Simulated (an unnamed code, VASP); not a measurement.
# Cross-check of SnC2 between VASP and the unnamed code

One calculation is typed for both programs; each brings its own data sets and cutoff. How far apart do they land? The cell is invented: As first built, before any earlier steps moved the atoms: it takes the CaC2 structure with some of its atoms replaced by other elements, volume scaled by an estimate. It may not be a known or stable phase. The cell comes out of the VASP series on this material, whose earlier steps may have relaxed, scaled or displaced it; both programs get it as it stands.

Method: plane waves, with VASP 6.6.1 beside it; band structure at HSE06, in the unnamed code.

## 1. The structure

It takes space group R-3m (No. 166, trigonal). The conventional cell has a = 3.476 Å, b = 3.476 Å, c = 11.752 Å, α = 90.00°, β = 90.00°, γ = 120.00°. Nearest to Sn lie 6 C at 2.39 Å. Nearest to C lie 1 C at 1.33 Å and 3 Sn at 2.39 Å. As first built, before any earlier steps moved the atoms: sites of the CaC2 structure (space group 166) filled with other elements, volume scaled by an estimate. Farther neighbours are not listed.

As a file:

```xyz
3
Lattice="1.7381 1.0035 3.9172 -1.7381 1.0035 3.9172 0.0000 -2.0070 3.9172" Properties=species:S:1:pos:R:3 pbc="T T T"
Sn    0.0000    0.0000    0.0000
C     0.0000    0.0000    6.5386
C     0.0000    0.0000    5.2130
```

## 2. VASP: band structure, HSE06

The same path points are solved in both programs, so levels can be compared one by one.

Lines of VASP's logs that name or quote its potential files are left out.

The input, INCAR:

```
SYSTEM = SnC2
PREC = Accurate
ENCUT = 520
EDIFF = 1E-06
NELM = 100
ISMEAR = 0
SIGMA = 0.02
LREAL = .FALSE.
ALGO = Normal
LHFCALC = .TRUE.
AEXX = 0.25
GGA = PE
HFSCREEN = 0.2
LASPH = .TRUE.
PRECFOCK = Fast
LORBIT = 11
LWAVE = .FALSE.
LCHARG = .FALSE.
KPAR = 4
```

The input, POSCAR:

```
SnC2
1.0
    1.7380881437      1.0034856749      3.9172199619
   -1.7380881437      1.0034856749      3.9172199619
    0.0000000000     -2.0069713498      3.9172199619
Sn C
1 2
Direct
    0.0000000000      0.0000000000      0.0000000000
    0.5564020805      0.5564020805      0.5564020805
    0.4435979195      0.4435979195      0.4435979195
```

The input, KPOINTS:

```
Automatic mesh
0
Gamma
5 5 5
0 0 0
```

The input, KPOINTS_OPT:

```
Line mode
10
Line-mode
Reciprocal
  0.00000000   0.00000000   0.00000000 GAMMA
  0.50000000   0.00000000   0.00000000 L

  0.50000000   0.00000000   0.00000000 L
  0.50000000   0.21041638  -0.21041638 B1

  0.78958362   0.50000000   0.21041638 B
  0.50000000   0.50000000   0.50000000 Z

  0.50000000   0.50000000   0.50000000 Z
  0.00000000   0.00000000   0.00000000 GAMMA

  0.00000000   0.00000000   0.00000000 GAMMA
  0.35520819   0.00000000  -0.35520819 X

  0.64479181   0.35520819   0.00000000 Q
  0.50000000   0.50000000   0.00000000 F

  0.50000000   0.50000000   0.00000000 F
  0.64479181   0.64479181   0.21041638 P1

  0.64479181   0.64479181   0.21041638 P1
  0.50000000   0.50000000   0.50000000 Z

  0.50000000   0.00000000   0.00000000 L
  0.78958362   0.35520819   0.35520819 P
```

The projector-augmented-wave data sets are Sn_d and C (PBE family, release 64).

The run is started by

```
mpirun -np 4 vasp_std
```

Numbers of over 12 decimals in the logs are rounded to 6 here.

The program printed:

```text
[banner, memory and clock lines left out]
running    4 mpi-ranks, on    1 nodes
 distrk:  each k-point on    1 cores,    4 groups
 distr:  one band on    1 cores,    1 groups

 POSCAR found type information on POSCAR SnC
 POSCAR found :  2 types and       3 ions
 LDA part: xc-table for (Slater+PW92), standard interpolation
 found WAVECAR, reading the header
 POSCAR, INCAR and KPOINTS ok, starting setup
 FFT: planning ... GRIDC
 FFT: planning ... GRID_SOFT
 FFT: planning ... GRID
 reading WAVECAR
 the WAVECAR file was read successfully
 initial charge from wavefunction
 entering main loop
       N       E                     dE             d eps       ncg     rms          rms(c)
DAV:   1    -0.224674368262E+02   -0.22467E+02   -0.57968E-01   710   0.781E+00    0.987E-01
DAV:   2    -0.224703637337E+02   -0.29269E-02   -0.23826E-02   738   0.127E+00    0.622E-01
DAV:   3    -0.224697516531E+02    0.61208E-03   -0.29924E-03   761   0.461E-01    0.370E-01
DAV:   4    -0.224695673351E+02    0.18432E-03   -0.33604E-04   739   0.146E-01    0.224E-01
DAV:   5    -0.224694904492E+02    0.76886E-04   -0.84055E-05   846   0.848E-02    0.135E-01
DAV:   6    -0.224694703264E+02    0.20123E-04   -0.26923E-05   823   0.460E-02    0.800E-02
DAV:   7    -0.224694648834E+02    0.54430E-05   -0.57437E-06   768   0.222E-02    0.474E-02
DAV:   8    -0.224694634547E+02    0.14286E-05   -0.14294E-06   551   0.121E-02    0.284E-02
DAV:   9    -0.224694632292E+02    0.22553E-06   -0.74440E-07   467   0.898E-03
   1 F= -.22469463E+02 E0= -.22469293E+02  d E =-.340286E-03
 Start KPOINTS_OPT (optional k-point list driver)
k-point batch [1-19\90]
       N       E                     dE             ncg
DAV:   1     0.529594789644E+03   -0.11986E+05      591
DAV:   2    -0.279683784932E+04   -0.33264E+04      605
DAV:   3    -0.311081233428E+04   -0.31397E+03      654
DAV:   4    -0.312529173335E+04   -0.14479E+02      752
DAV:   5    -0.312567563292E+04   -0.38390E+00      845
DAV:   6    -0.312568661375E+04   -0.10981E-01      819
DAV:   7    -0.312568699152E+04   -0.37776E-03      862
DAV:   8    -0.312568700393E+04   -0.12408E-04      633
DAV:   9    -0.312568700437E+04   -0.44022E-06      586
[...]
k-point batch [77-90\90]
       N       E                     dE             ncg
DAV:   1     0.387977287770E+04   -0.95794E+04      434
DAV:   2     0.146616634973E+04   -0.24136E+04      476
DAV:   3     0.120883850420E+04   -0.25733E+03      504
DAV:   4     0.119819011987E+04   -0.10648E+02      511
DAV:   5     0.119794482602E+04   -0.24529E+00      639
DAV:   6     0.119793885778E+04   -0.59682E-02      572
DAV:   7     0.119793877036E+04   -0.87420E-04      590
DAV:   8     0.119793876901E+04   -0.13569E-05      406
DAV:   9     0.119793876889E+04   -0.11553E-06      406
```

OUTCAR, selected parts (step 2):

```text
ion  position               nearest neighbor table
   1  0.000  0.000  0.000-   2 2.39   2 2.39   3 2.39   3 2.39   2 2.39   3 2.39
   2  0.556  0.556  0.556-   3 1.33   1 2.39   1 2.39   1 2.39
   3  0.444  0.444  0.444-   2 1.33   1 2.39   1 2.39   1 2.39

  LATTYP: Found a trigonal (rhomboedric) cell.
 ALAT       =     4.4014254651
 COS(alpha) =     0.6881204519

 Subroutine GETGRP returns: Found 12 space group operations
 (whereof 12 operations were pure point group operations)

The static configuration has the point symmetry D_3d.

 Found     19 irreducible k-points:

   k-points           NKPTS =     19   k-points in BZ     NKDIM =    125   number of bands    NBANDS=     15

   dimension x,y,z NGX =    36 NGY =   36 NGZ =   36
   dimension x,y,z NGXF=    72 NGYF=   72 NGZF=   72

   ENCUT  =  520.0 eV  38.22 Ry    6.18 a.u.   8.18  8.18  8.18*2*pi/ulx,y,z

   NELECT =      22.0000    total number of electrons

 k-points in reciprocal lattice and weights: Automatic mesh
   0.00000000  0.00000000  0.00000000       0.008
   0.20000000  0.00000000  0.00000000       0.048
   0.40000000 -0.00000000 -0.00000000       0.048
   0.20000000  0.20000000  0.00000000       0.048
   0.40000000  0.20000000 -0.00000000       0.096
  -0.40000000  0.20000000  0.00000000       0.096
  -0.20000000  0.20000000  0.00000000       0.048
   0.40000000  0.40000000 -0.00000000       0.048
  -0.40000000  0.40000000  0.00000000       0.048
[...]
0.40000000  0.40000000  0.40000000       0.016
  -0.40000000  0.40000000  0.40000000       0.048

  exchange ACFDT corr.  =         0.00000000  see jH, gK, PRB 81, 115126

 average (electrostatic) potential at core
       1 -93.5793       2 -43.7782       3 -43.7782

 E-fermi :   6.8710

 k-point     1 :       0.0000    0.0000    0.0000
  band No.  band energies     occupation
    ...
      6     -10.3767      2.00000
      7      -2.6474      2.00000
      8      -0.9244      2.00000
      9       4.0506      2.00000
     10       4.0506      2.00000
     11      11.0022      0.00000
     12      11.0022      0.00000
     13      11.2639      0.00000
     14      13.2443      0.00000
     15      14.9642      0.00000

 k-point     2 :       0.2000    0.0000    0.0000
  band No.  band energies     occupation
    ...
      6      -9.9683      2.00000
      7      -2.8075      2.00000
      8      -0.2207      2.00000
      9       2.7780      2.00000
     10       4.0116      2.00000
     11       8.4122      0.00000
     12       9.2052      0.00000
     13      10.7571      0.00000
     14      13.5849      0.00000
     15      16.0382      0.00000

 k-point     3 :       0.4000   -0.0000   -0.0000
  band No.  band energies     occupation
    ...
      7      -2.8726      2.00000
      8       0.5107      2.00000
      9       1.0551      2.00000
     10       4.0457      2.00000
     11       6.5368      2.00000
     12       7.3836      0.00000
     13       9.2257      0.00000
     14      12.7783      0.00000
     15      15.7758      0.00000

  energy-cutoff  :      520.00
  volume of cell :       40.99
      direct lattice vectors                 reciprocal lattice vectors
     1.738088144  1.003485675  3.917219962     0.287672407  0.166087739  0.085094362
    -1.738088144  1.003485675  3.917219962    -0.287672407  0.166087739  0.085094362
     0.000000000 -2.006971350  3.917219962     0.000000000 -0.332175478  0.085094362

 POSITION                                       TOTAL-FORCE (eV/Angst)
 -----------------------------------------------------------------------------------
      0.00000      0.00000      0.00000         0.000000     -0.000000      0.000000
      0.00000      0.00000      6.53865         0.000000      0.000000     -0.577540
      0.00000      0.00000      5.21301         0.000000      0.000000      0.577540
 -----------------------------------------------------------------------------------
    total drift:                                0.000000     -0.000000     -0.000000

  FREE ENERGIE OF THE ION-ELECTRON SYSTEM (eV)
  ---------------------------------------------------
  free  energy   TOTEN  =       -22.4694632292 eV

  energy  without entropy=      -22.4691229428  energy(sigma->0) =      -22.46929309

 total charge
# of ion       s       p       d       tot
------------------------------------------
    1        1.166   0.992  10.112  12.270
    2        0.903   1.545   0.000   2.448
    3        0.903   1.545   0.000   2.448
--------------------------------------------------
tot          2.973   4.082  10.112  17.167

[... 3 further parts left out ...]
```

Spin-orbit coupling is off here; with elements this heavy it splits and shifts levels by tenths of an eV or more. The PAW data sets were made with PBE, which is usual practice but a small mismatch for other functionals.

[end of part 1 of 2]

[Lines on the potential files, build, host, timing and source positions are cut from VASP's logs without a mark.]

[Logs are printed without paths, hosts, clocks, repeated set-up lines and the standing remarks that a program may print on its own settings, such as how far it seeks lower states.]

[Hosts, paths, dates, database ids (printed as entryN), source tags and the programs' standing remarks are cut or masked in the printed files.]
